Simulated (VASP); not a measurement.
A run of VASP 6.6.1 is set up as follows.

File INCAR:

```
PREC = Accurate ; ENCUT = 520
EDIFF = 1E-6 ; ISMEAR = 0
SIGMA = 0.03 ; LREAL = F
LASPH = T ; NELM = 100
ALGO = Fast ; ISIF = 2
LWAVE = F ; LCHARG = F
GGA = PS ; NBANDS = 28
```

The input KPOINTS:

```
Automatic mesh
0
Gamma
  6 6 6
```

POSCAR

```
Ca3P2
1.0
    5.3100000000      0.0000000000      0.0000000000
    0.0000000000      5.3100000000      0.0000000000
    0.0000000000      0.0000000000      5.3100000000
Ca P
3 2
Direct
    0.0000000000      0.4435028249      0.5000000000
    0.5000000000     -0.0564971751      0.5000000000
    0.5000000000      0.4435028249      0.0000000000
    0.0000000000      0.0000000000      0.0000000000
    0.5000000000      0.5000000000      0.5000000000
```

Potentials or basis: VASP PAW PBE potentials, release 64 (Ca_sv, P).

Run with:

```sh
$ cat potpaw_PBE.64/Ca_sv/POTCAR potpaw_PBE.64/P/POTCAR > POTCAR
$ mpirun -np 1 vasp_std > vasp.out
```

(1) Predict the band gap on the k mesh.

(2) Predict the largest force.

(3) What does it give for the pressure?

Answers

(1) 0.43 eV, direct.

(2) 3.223 eV/Å.

(3) -0.4 GPa.

Caveat: the PAW data sets were made with another functional, which shifts forces and pressure a little.

Timing: the PBEsol single point behind this (5 atoms in its input) took 2.5 min on one MPI rank of Intel Xeon 6975P-C (Granite Rapids). The host was shared with other jobs, which can slow a run.
